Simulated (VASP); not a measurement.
# Mo3Pt (Pm-3m) in VASP: single point with r2SCAN

Aim: the single point of Mo3Pt with r2SCAN.

Everything below comes from runs of VASP 6.6.1. Logs are shortened: lines on timing, memory, paths and dates and some standing lists are left out, and cuts for length are marked.

### 1 The cell of the first run

Symmetry: Pm-3m, No. 221, cubic system. The conventional cell has a = 3.948 Å, b = 3.948 Å, c = 3.948 Å, α = 90.00°, β = 90.00°, γ = 90.00°. Mo (site symmetry 4/mmm) has 8 Mo at 2.79 Å and 4 Pt at 2.79 Å within 3.7 Å. Pt (site symmetry m-3m) has 12 Mo at 2.79 Å within 3.7 Å.

### 2 Single point, r2SCAN

The input, POSCAR:

```
Mo3Pt
1.0
    3.9482372629      0.0000000000      0.0000000000
    0.0000000000      3.9482372629      0.0000000000
    0.0000000000      0.0000000000      3.9482372629
Mo Pt
3 1
Direct
    0.0000000000      0.5000000000      0.5000000000
    0.5000000000      0.0000000000      0.5000000000
    0.5000000000      0.5000000000      0.0000000000
    0.0000000000      0.0000000000      0.0000000000
```

The input, INCAR.step1:

```
PREC = Accurate
ENCUT = 550
ISMEAR = 0
SIGMA = 0.1
LREAL = False
LASPH = True
NELM = 120
NBANDS = 38
GGA = PE
ALGO = Normal
EDIFF = 1E-5
LWAVE = True
LCHARG = False
GGA_COMPAT = False
```

The input, INCAR.step2:

```
PREC = Accurate
ENCUT = 550
EDIFF = 1E-6
ISMEAR = 0
SIGMA = 0.1
LREAL = False
LASPH = True
NELM = 120
ALGO = Normal
ISIF = 2
LWAVE = False
LCHARG = False
METAGGA = R2SCAN
LMIXTAU = True
NBANDS = 38
ISTART = 1
GGA_COMPAT = False
```

The input, KPOINTS:

```
regular mesh
0
Gamma
  4 4 4
```

Potentials or basis: VASP PAW PBE potentials, release 64 (Mo_sv, Pt_sv_GW).

Command:

```
> cat potpaw_PBE.64/Mo_sv/POTCAR potpaw_PBE.64/Pt_sv_GW/POTCAR > POTCAR
> cp INCAR.step1 INCAR
> mpirun -np 1 vasp_std > vasp.out
> cp INCAR.step2 INCAR
> mpirun -np 1 vasp_std > vasp.out
```

OUTCAR:

```text
PREC = Accurate
   ENCUT = 550
   EDIFF = 1E-6
   ISMEAR = 0
   LREAL = False
   LASPH = True
   NELM = 120
   ISIF = 2
   METAGGA = R2SCAN
   ISTART = 1

 ion  position               nearest neighbor table
   1  0.000  0.500  0.500-   2 2.79   3 2.79   4 2.79   3 2.79   4 2.79   2 2.79   4 2.79   4 2.79
                             2 2.79   3 2.79   3 2.79   2 2.79
   2  0.500  0.000  0.500-   1 2.79   3 2.79   4 2.79   3 2.79   4 2.79   1 2.79   3 2.79   3 2.79
                             1 2.79   4 2.79   4 2.79   1 2.79
   3  0.500  0.500  0.000-   1 2.79   2 2.79   4 2.79   1 2.79   2 2.79   2 2.79   4 2.79   2 2.79
                             1 2.79   4 2.79   1 2.79   4 2.79
   4  0.000  0.000  0.000-   1 2.79   2 2.79   3 2.79   1 2.79   2 2.79   1 2.79   3 2.79   1 2.79
                             2 2.79   3 2.79   2 2.79   3 2.79

  LATTYP: Found a simple cubic cell.
 ALAT       =     3.9482372629

  Lattice vectors:

 A1 = (   3.9482372629,   0.0000000000,   0.0000000000)
 A2 = (   0.0000000000,   3.9482372629,   0.0000000000)
 A3 = (   0.0000000000,   0.0000000000,   3.9482372629)

Analysis of symmetry for initial positions (statically):
=====================================================================
 Subroutine PRICEL returns:
 Original cell was already a primitive cell.

 Routine SETGRP: Setting up the symmetry group for a
 simple cubic supercell.

 Subroutine GETGRP returns: Found 48 space group operations
 (whereof 48 operations were pure point group operations)
 out of a pool of 48 trial point group operations.

The static configuration has the point symmetry O_h .

Analysis of symmetry for dynamics (positions and initial velocities):
=====================================================================
 Subroutine PRICEL returns:
 Original cell was already a primitive cell.

 Routine SETGRP: Setting up the symmetry group for a
 simple cubic supercell.

 Subroutine GETGRP returns: Found 48 space group operations
 (whereof 48 operations were pure point group operations)
 out of a pool of 48 trial point group operations.

The dynamic configuration has the point symmetry O_h .

 Subroutine INISYM returns: Found 48 space group operations
 (whereof 48 operations are pure point group operations),
 and found     1 'primitive' translations

----------------------------------------------------------------------------------------
[... 80 lines left out ...]
   ENCUT  =  550.0 eV  40.42 Ry    6.36 a.u.   7.55  7.55  7.55*2*pi/ulx,y,z
   NELM   =    120;   NELMIN=  2; NELMDL=  0     # of ELM steps
   EDIFF  = 0.1E-05   stopping-criterion for ELM
   LREAL  =      F    real-space projection
   EDIFFG = 0.1E-04   stopping-criterion for IOM
   NSW    =      0    number of steps for IOM
   IBRION =     -1    ionic relax: 0-MD 1-quasi-New 2-CG
   NFREE  =      0    steps in history (QN), initial steepest desc. (CG)
   ISIF   =      2    stress and relaxation
   ISYM   =      2    0-nonsym 1-usesym 2-fastsym
   POTIM  = 0.5000    time-step for ionic-motion
   TEBEG  =    0.0;   TEEND  =   0.0 temperature during run
   PSTRESS=    0.0 pullay stress
   NELECT =      60.0000    total number of electrons
   NUPDOWN=      -1.0000    fix difference up-down
   EMIN   =  10.00;   EMAX   =-10.00  energy-range for DOS
   EFERMI =   0.00;   METHOD = LEGACY
   ISMEAR =     0;   SIGMA  =   0.10  broadening in eV -4-tet -1-fermi 0-gaus
   EFERMI_NEDOS =   21; number of points for ismear=-14 and -15
   IALGO  =     38    algorithm
   IMIX   =      4    mixing-type and parameters
     AMIX     =   0.40;   BMIX     =  1.00
     AMIX_MAG =   1.60;   BMIX_MAG =  1.00
  volume/ion in A,a.u.               =      15.39       103.84
  Fermi-wavevector in a.u.,A,eV,Ry     =   1.623262  3.067521 35.851081  2.634980
  Thomas-Fermi vector in A             =   2.716741
   LORBIT       =      0    0 simple, 1 ext, 2 COOP (PROOUT), +10 PAW based schemes
   METAGGA = R2SCAN    functional components
   LHFCALC =     F    Hartree Fock is set to
   AEXX    =    0.0000 exact exchange contribution
   IVDW    =     0    specifies the selected vdW correction
   LEPSILON=     F    determine dielectric tensor
   LRPA    =     F    only Hartree local field effects (RPA)
 non-spin polarized calculation
 Gauss-broadening in eV      SIGMA  =   0.10
  energy-cutoff  :      550.00
  volume of cell :       61.55
 maximum number of plane-waves:      1856
   NGX = 15   NGY = 15   NGZ = 15

 number of electron      60.0000013 magnetization

 Free energy of the ion-electron system (eV)
  ---------------------------------------------------
  ext. energy  EPLUGINS =         0.00000000
  ---------------------------------------------------
  free energy    TOTEN  =      -130.04224058 eV

  energy without entropy =     -130.02889981  energy(sigma->0) =     -130.03557020

 E-fermi :  11.9709     XC(G=0): -14.8562

 val. band max:       11.9425337714   @ k =   0.5000   0.2500   0.0000
 cond. band min:      12.1812694317   @ k =   0.2500   0.0000   0.0000
 fundamental gap:      0.2387356603
 Fermi energy:        11.9709234425

 k-point     1 :       0.0000    0.0000    0.0000
  band No.  band energies     occupation
      1     -89.0960      2.00000
      2     -50.8707      2.00000
      3     -50.5822      2.00000
      4     -50.5822      2.00000
      5     -42.6766      2.00000
      6     -42.6766      2.00000
[... 399 lines left out ...]
     37      15.0058      0.00000
     38      16.1662      0.00000

------------------------ aborting loop because EDIFF is reached ----------------------------------------

  FORCE on cell =-STRESS in cart. coord.  units (eV):
  Direction    XX          YY          ZZ          XY          YZ          ZX
  --------------------------------------------------------------------------------------
  -------------------------------------------------------------------------------------
  Total        0.1255263      0.1255263      0.1255263      0.0000000     -0.0000000      0.0000000
  in kB        3.2676514      3.2676514      3.2676514      0.0000000     -0.0000000      0.0000000
  external PRESSURE =       3.2676514 kB  Pullay stress =       0.0000000 kB

 VOLUME and BASIS-vectors are now :
 -----------------------------------------------------------------------------
  energy-cutoff  :      550.00
  volume of cell :       61.55
      direct lattice vectors                 reciprocal lattice vectors
     3.948237263  0.000000000  0.000000000     0.253277585  0.000000000  0.000000000
     0.000000000  3.948237263  0.000000000     0.000000000  0.253277585  0.000000000
     0.000000000  0.000000000  3.948237263     0.000000000  0.000000000  0.253277585

 POSITION                                       TOTAL-FORCE (eV/Angst)
 -----------------------------------------------------------------------------------
      0.00000      1.97412      1.97412         0.000000      0.000000      0.000000
      1.97412      0.00000      1.97412         0.000000      0.000000      0.000000
      1.97412      1.97412      0.00000         0.000000      0.000000      0.000000
      0.00000      0.00000      0.00000         0.000000      0.000000      0.000000
 -----------------------------------------------------------------------------------
    total drift:                                0.000000      0.000000     -0.000000

  FREE ENERGIE OF THE ION-ELECTRON SYSTEM (eV)
  ---------------------------------------------------
  free  energy   TOTEN  =      -130.0422405819 eV

  energy  without entropy=     -130.0288998117  energy(sigma->0) =     -130.03557020
```

Wall time 2.4 min (1 thread of AMD EPYC 7R43 (Zen 3), shared host); peak memory 0.15 GiB.

What came out:

| Item | Value |
| --- | --- |
| Free energy | -130.0422 eV |
| Pressure | 0.3 GPa |
| Band gap on the k mesh | zero (bands 30 and 31 overlap by 3.87 eV) |

Caveat: the k points lie up to 0.40 Å⁻¹ apart, too coarse for converged energies and pressures of a metal; the PAW data sets were made with another functional, which shifts forces and pressure a little; spin-orbit coupling is left out, which moves the levels of the heavy elements.

The gap in the log of VASP goes by the Fermi energy; the results here count the filled bands.